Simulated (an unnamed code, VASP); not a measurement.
# LiTaO3 in two plane-wave programs, part 2 of 2

Wanted: the spread between two codes on one cell, functional and k mesh.

VASP 6.6.1 and the unnamed code.

So far. Step 2 (VASP: band structure, LDA): The run ends at a pressure of -8.97 GPa, with forces up to 0.24 eV/Å.

## (3) the unnamed code: band structure, LDA

Level of this step: the unnamed code beside VASP: Kohn-Sham DFT, plane waves, LDA (unnamed code).

The unnamed code runs on its default PAW (the set named soft_2) files.

The same cell, functional (in two slightly different forms), mesh and smearing now go to the unnamed code, which takes its cutoff from its data sets.

File input.yaml:

```yaml
crystal:
  lattice:
    - [2.577, 1.4878316437, 4.5943333333]
    - [-2.577, 1.4878316437, 4.5943333333]
    - [0.0, -2.9756632874, 4.5943333333]
  atoms:
    - { symbol: Li, position: [0.2808, 0.2808, 0.2808] }
    - { symbol: Li, position: [0.7808, 0.7808, 0.7808] }
    - { symbol: Ta, position: [0.0009, 0.0009, 0.0009] }
    - { symbol: Ta, position: [0.5009, 0.5009, 0.5009] }
    - { symbol: O, position: [0.11927, 0.3637, 0.72643] }
    - { symbol: O, position: [0.72643, 0.11927, 0.3637] }
    - { symbol: O, position: [0.3637, 0.72643, 0.11927] }
    - { symbol: O, position: [0.22643, 0.8637, 0.61927] }
    - { symbol: O, position: [0.8637, 0.61927, 0.22643] }
    - { symbol: O, position: [0.61927, 0.22643, 0.8637] }
hamiltonian:
  xc: lda
  pseudopotentials: { kind: paw }
kpoints:
  mp_grid: { grid: [6, 6, 6] }
  band_path:
    path:
      - [0.0, 0.0, 0.0]
      - [0.14286, 0.0, 0.0]
      - [0.28571, 0.0, 0.0]
      - [0.5, 0.0, 0.0]
      - [0.5, 0.0338, -0.0338]
      - [0.5, 0.13519, -0.13519]
      - [0.5, 0.20278, -0.20278]
      - [0.72579, 0.5, 0.27421]
      - [0.65052, 0.5, 0.34948]
      - [0.53763, 0.5, 0.46237]
      - [0.5, 0.5, 0.5]
      - [0.35714, 0.35714, 0.35714]
      - [0.14286, 0.14286, 0.14286]
      - [0.0, 0.0, 0.0]
      - [0.10523, 0.0, -0.10523]
      - [0.21045, 0.0, -0.21045]
      - [0.36829, 0.0, -0.36829]
      - [0.61289, 0.38711, 0.0]
      - [0.55645, 0.44355, 0.0]
      - [0.51882, 0.48118, 0.0]
      - [0.5, 0.5, 0.0]
      - [0.55645, 0.55645, 0.10139]
      - [0.59408, 0.59408, 0.16899]
      - [0.63171, 0.63171, 0.23658]
      - [0.59408, 0.59408, 0.31184]
      - [0.53763, 0.53763, 0.42474]
      - [0.5, 0.5, 0.5]
      - [0.57526, 0.10523, 0.10523]
      - [0.65052, 0.21045, 0.21045]
      - [0.76342, 0.36829, 0.36829]
    npoints: 1
scf:
  occupations: { method: gaussian, width: 0.01 }
  n_extra_bands: 11
output:
  forces: true
  stress: true
  eigenvalues: true
```

Launch:

```
dft run input.yaml --threads 4 --pin off --max-ram 9216MiB --backend cpu --events-out ev --progress --plain --runs-dir out
```

Numbers of over 12 decimals in the logs are rounded to 6 here.

Output:

```text
scf.n_extra_bands = 11 over 34 filled bands (N_el = 68.0): the run solves 45 bands
Engine: dft, aarch64-unknown-linux-gnu
Pseudopotentials: kind: paw
Pseudopotential: Li, paw, valence charge 3, recommended cutoff 420 eV (normal), Li.paw
Pseudopotential: Ta, paw, valence charge 13, recommended cutoff 420 eV (normal), Ta.paw
Pseudopotential: O, paw, valence charge 6, recommended cutoff 420 eV (normal), O.paw
Functional definition: SPW92
  exchange = slater_x
  correlation = pw_c
Crystal: 10 atoms, lattice volume = 105.692 Å³
Basis set: ecut = 420 eV, 2079 PW (Γ)
Bands: 45, of which v1, the nominal top of the filled ones, is band 34 counted from 1 (33 counted from 0)
Symmetry: 6 space group operations
Space group: R3c (ITA 161), of the structure as read, at distance tolerance 4.7e-5 Å
k-points: 32 of 216 (time reversal used)
Non-local potential: Li, projectors of the file, l = 0: 3, l = 1: 2, l = 2: 1
Non-local potential: Ta, projectors of the file, l = 0: 3, l = 1: 2, l = 2: 2, l = 3: 1
Non-local potential: O, projectors of the file, l = 0: 2, l = 1: 2, l = 2: 1
PAW form: soft (Blöchl's): semilocal exchange-correlation on the pseudo side does not see the compensation charge
PAW frozen core: Ta, regenerated for the run's functional, and the local potential with it (the file was generated under x = pbe(κ = 0.804, μ = 0.219515), c = pbe(β = 0.066725))
PAW frozen core: O, regenerated for the run's functional, and the local potential with it (the file was generated under x = pbe(κ = 0.804, μ = 0.219515), c = pbe(β = 0.066725))
PAW one-centre angular grid: Li, 110 points (default); XC on 64 Gauss nodes
PAW one-centre angular grid: Ta, 590 points (default); XC on 64 Gauss nodes
PAW one-centre angular grid: O, 110 points (default); XC on 64 Gauss nodes
Initial density: superposition of atomic densities (neutral atoms: chi_scale 0, normalization atom), corrected by the library's trained network
Initial wavefunctions: pseudopotential atomic-orbital guess
Functional: x = slater, c = lda
SCF iter   1: F=—  HF=-23112.875056 eV  |F-HF|=—  |Δ(HF+E_count)|=         —  Δρ=2.06e-2  dr2=4.30e-1  ethr=1.77e-3  ⟨swp⟩=6.4  Hψ=6082  notcnv=0  defer=16
preconditioner: auto → Resta (q_TF=auto, 2.535 Å⁻¹)  ε∞=5.0  [insulator: Δε(μ)=3.482 eV  Ē_g=12.566 eV  σ=0.010 eV  W_gap=1.00  n_scr=26 (ndim 8)  ℏωp=25.0 eV  f_vac=0.018  D(μ)=0.00/eV (n_scr^D=0)  ε∞_Penn≈5.0]
SCF iter   2: F=—  HF=-23112.774182 eV  |F-HF|=—  |Δ(HF+E_count)|=   1.01e-1  Δρ=6.64e-3  dr2=2.24e-2  ethr=6.32e-4  ⟨swp⟩=2.0  Hψ=2452  notcnv=0  defer=156
SCF iter   3: F=—  HF=-23112.767290 eV  |F-HF|=—  |Δ(HF+E_count)|=   6.89e-3  Δρ=2.35e-3  dr2=3.06e-3  ethr=3.29e-5  ⟨swp⟩=2.0  Hψ=2193  notcnv=0  defer=156
SCF iter   4: F=—  HF=-23112.766059 eV  |F-HF|=—  |Δ(HF+E_count)|=   1.23e-3  Δρ=4.45e-4  dr2=1.74e-4  ethr=4.49e-6  ⟨swp⟩=2.0  Hψ=2504  notcnv=0  defer=156
SCF iter   5: F=—  HF=-23112.766034 eV  |F-HF|=—  |Δ(HF+E_count)|=   2.51e-5  Δρ=6.11e-5  dr2=6.23e-6  ethr=2.55e-7  ⟨swp⟩=2.2  Hψ=2060  notcnv=0  defer=156
SCF iter   6: F=—  HF=-23112.766031 eV  |F-HF|=—  |Δ(HF+E_count)|=   2.98e-6  Δρ=2.11e-5  dr2=6.59e-7  ethr=9.16e-9  ⟨swp⟩=3.0  Hψ=2274  notcnv=0  defer=156
SCF iter   7: F=-23112.766031 eV  HF=-23112.766031 eV  |F-HF|=8.63e-9  |Δ(HF+E_count)|=   2.20e-8  Δρ=3.98e-6  dr2=1.91e-8  ethr=1.47e-10  ⟨swp⟩=11.2  Hψ=6112  notcnv=0
SCF 1 converged in 7 iterations: F = -23112.766031 eV  dr2 = 1.91e-8
  greatest PAW one-centre occupation: 1.000 electrons in one spin orbital (limit 2), on the Ta atom at site 3 (counted from 0), in its partial waves of l = 0
NSCF: frozen V_eff on 30 k-points
SCF converged after 7 iterations
Free energy (F): -23112.766031 eV
Harris-Foulkes:  -23112.766031 eV  (|F-HF|=8.63e-9)
Internal energy: -23112.766031 eV  (E = F + TS)
E sigma→0 (E₀):  -23112.766031 eV
Fermi energy:    9.202289 eV
--- Per-component energies (eV) ---
  E_band       = -607.175501
  E_kinetic    = 1816.852435
  E_local      = -4002.345656  (includes V_loc(G=0)·N_el)
  E_nonlocal   = 273.767489
  E_hartree    = 1389.491691
  E_xc         = -888.485823
  E_vxc        = -993.340835  (∫ρ·V_xc dr)
  E_paw        = -17218.736006  (= ΣΔE_a)
  E_vpaw       = -481.107046  (= ΣTr[D̂ρ^β])
  E_aug_tail   = 0.015459  (compensation charges beyond the density's cutoff)
  E_ewald      = -4484.424955
  E_core_change = 1.099334  (= ΣΔE_core)
  E_smearing   = -0.000000  (= −TS)
  E_closure    = 0.000000  (closes the sum)
  Σ components = -23112.766031   (vs F -23112.766031, Δ=0.00e0)
--- Forces (eV/Å), atoms counted from 1 ---
  atom   1  Li     0.00000000    -0.00000000     0.06164813
  atom   2  Li     0.00000000    -0.00000000     0.06164813
  atom   3  Ta    -0.00000000     0.00000000    -0.15096183
  atom   4  Ta    -0.00000000    -0.00000000    -0.15096183
  atom   5  O      0.08819937    -0.01450209     0.02976272
  atom   6  O     -0.03154051     0.08363394     0.02976272
  atom   7  O     -0.05665887    -0.06913185     0.02976272
  atom   8  O      0.05665887    -0.06913185     0.02976272
  atom   9  O     -0.08819937    -0.01450209     0.02976272
  atom  10  O      0.03154051     0.08363394     0.02976272
  max |Σ_I F_I| component: 5.11e-5 eV/Å
--- Stress (GPa, compression-positive) ---
       -6.076150       0.000000      -0.000000
        0.000000      -6.076150      -0.000000
       -0.000000       0.000000      -5.774028
  P = ⅓ Tr σ = -5.9754 GPa (-59.754 kbar)
--- Band table (eV; the first three rows and the last of 32) ---
  k-point 0: bands = [... 30 lower, 6.8224, 6.9412, 7.2942, 7.2942, 11.0899, 11.0899, 11.4428, 13.1786, ... 7 higher]
  k-point 1: bands = [... 30 lower, 6.9317, 6.9933, 7.1624, 7.2319, 11.2240, 11.2476, 11.5926, 13.1882, ... 7 higher]
  k-point 2: bands = [... 30 lower, 6.8825, 6.9760, 7.1032, 7.2094, 11.5233, 11.6498, 12.1026, 12.8286, ... 7 higher]
  k-point 31: bands = [... 30 lower, 7.0102, 7.0102, 7.0102, 7.0102, 12.4671, 12.4671, 12.7705, 12.7705, ... 7 higher]
```

It took 12 s on 4 threads of Arm Neoverse N1, shared host; peak memory 0.43 GiB; 46 s of CPU time.

## (4) Differences

Known differences besides the PAW data sets themselves: the two LDA forms differ slightly; the data sets hold 68 valence electrons in the unnamed code (default PAW (the set named soft_2) files) and 64 in VASP; the cutoff is 420 eV in the unnamed code and 440 eV in VASP; the unnamed code makes its cores anew for this functional, VASP keeps those of its LDA data sets. Total energies have different zeros and are not compared.

The two programs side by side:

| quantity | unnamed code | VASP | difference |
| --- | --- | --- | --- |
| gap over the path points (eV) | 3.775 | 3.766 | +0.009 |

Forces (eV/Å; atoms numbered as in POSCAR):

| atom | unnamed code x, y, z | VASP x, y, z |
| --- | --- | --- |
| Li1 | 0.000, 0.000, 0.062 | 0.000, 0.000, 0.062 |
| Li2 | 0.000, 0.000, 0.062 | 0.000, 0.000, 0.062 |
| Ta3 | 0.000, 0.000, -0.151 | 0.000, 0.000, -0.236 |
| Ta4 | 0.000, 0.000, -0.151 | 0.000, 0.000, -0.236 |
| O5 | 0.088, -0.015, 0.030 | 0.043, 0.045, 0.058 |
| O6 | -0.032, 0.084, 0.030 | -0.060, 0.015, 0.058 |
| O7 | -0.057, -0.069, 0.030 | 0.017, -0.060, 0.058 |
| O8 | 0.057, -0.069, 0.030 | -0.017, -0.060, 0.058 |
| O9 | -0.088, -0.015, 0.030 | -0.043, 0.045, 0.058 |
| O10 | 0.032, 0.084, 0.030 | 0.060, 0.015, 0.058 |

Levels at points of the path, from each program's valence-band top (eV; 4 filled, then empty):

| k (reciprocal lattice) | unnamed code | VASP |
| --- | --- | --- |
| 0.000 0.000 0.000 | -0.49 -0.37 -0.02 -0.02 3.77 3.77 4.13 | -0.49 -0.38 -0.02 -0.02 3.77 3.77 4.12 |
| 0.143 0.000 0.000 | -0.39 -0.31 -0.13 -0.08 3.87 3.90 4.23 | -0.39 -0.31 -0.13 -0.08 3.86 3.89 4.22 |
| 0.286 0.000 0.000 | -0.43 -0.35 -0.20 -0.09 4.12 4.19 4.62 | -0.43 -0.35 -0.20 -0.08 4.11 4.18 4.62 |
| 0.500 0.000 0.000 | -0.36 -0.36 -0.25 -0.25 4.57 4.57 5.25 | -0.35 -0.35 -0.25 -0.25 4.57 4.57 5.24 |
| 0.500 0.034 -0.034 | -0.36 -0.36 -0.23 -0.23 4.54 4.54 5.26 | -0.36 -0.36 -0.22 -0.22 4.53 4.53 5.26 |
| 0.500 0.135 -0.135 | -0.52 -0.52 -0.23 -0.23 4.31 4.31 5.25 | -0.52 -0.52 -0.23 -0.23 4.30 4.30 5.25 |
| 0.500 0.203 -0.203 | -0.68 -0.68 -0.29 -0.29 4.30 4.30 5.21 | -0.68 -0.68 -0.29 -0.29 4.29 4.29 5.20 |
| 0.726 0.500 0.274 | -0.71 -0.71 -0.32 -0.32 4.43 4.43 5.21 | -0.71 -0.71 -0.32 -0.32 4.42 4.42 5.21 |
| 0.651 0.500 0.349 | -0.63 -0.63 -0.30 -0.30 4.67 4.67 5.31 | -0.63 -0.63 -0.30 -0.30 4.67 4.67 5.30 |
| 0.538 0.500 0.462 | -0.36 -0.36 -0.28 -0.28 5.09 5.09 5.43 | -0.36 -0.36 -0.28 -0.28 5.08 5.08 5.42 |

The forces differ by 42 meV/Å r.m.s., which is 56.9 % of the r.m.s. force of 0.07 eV/Å (both taken over all components). Among the levels compared (up to four filled and three empty ones at each point), filled levels agree within 10 meV and empty ones within 9 meV.

## (5) Looking for the cause

The difference is large enough to ask for its cause, so further runs change the set-up of one program at a time, as the table lists.

| run | r.m.s. force difference (meV/Å) |
| --- | --- |
| as above | 42 |
| cores kept as stored, as VASP does, whose cores stay as stored | 42 |
| unnamed code's larger PAW set (cutoff 900 eV) | 38 |
| norm-conserving potentials (cutoff 1143 eV) | 104 |

Wall times of the further runs, in the table's order: the unnamed code 12 s, the unnamed code 57 s and the unnamed code 44 s, on 4 threads of Arm Neoverse N1, shared host.

## (6) Results

| Quantity | Value |
| --- | --- |
| r.m.s. force difference (band structure, LDA) | 42 meV/Å |

The r.m.s. force difference is 42 meV/Å (band structure, LDA), beyond the 12 meV/Å picked in this series as the mark of a large difference. For band structure, LDA: no further run halves the r.m.s. force difference (one raises it to 104 meV/Å); only the unnamed code's side was varied. 1 further run on this material is not shown. Differences of this kind measure data sets and numerical settings, not the functional's error against experiment.

[Lines on the potential files, build, host, timing and source positions are cut from VASP's logs without a mark.]

[Logs are printed without paths, hosts, clocks, repeated set-up lines and the standing remarks that a program may print on its own settings, such as how far it seeks lower states.]

[Hosts, paths, dates, database ids (printed as entryN), source tags and the programs' standing remarks are cut or masked in the printed files.]
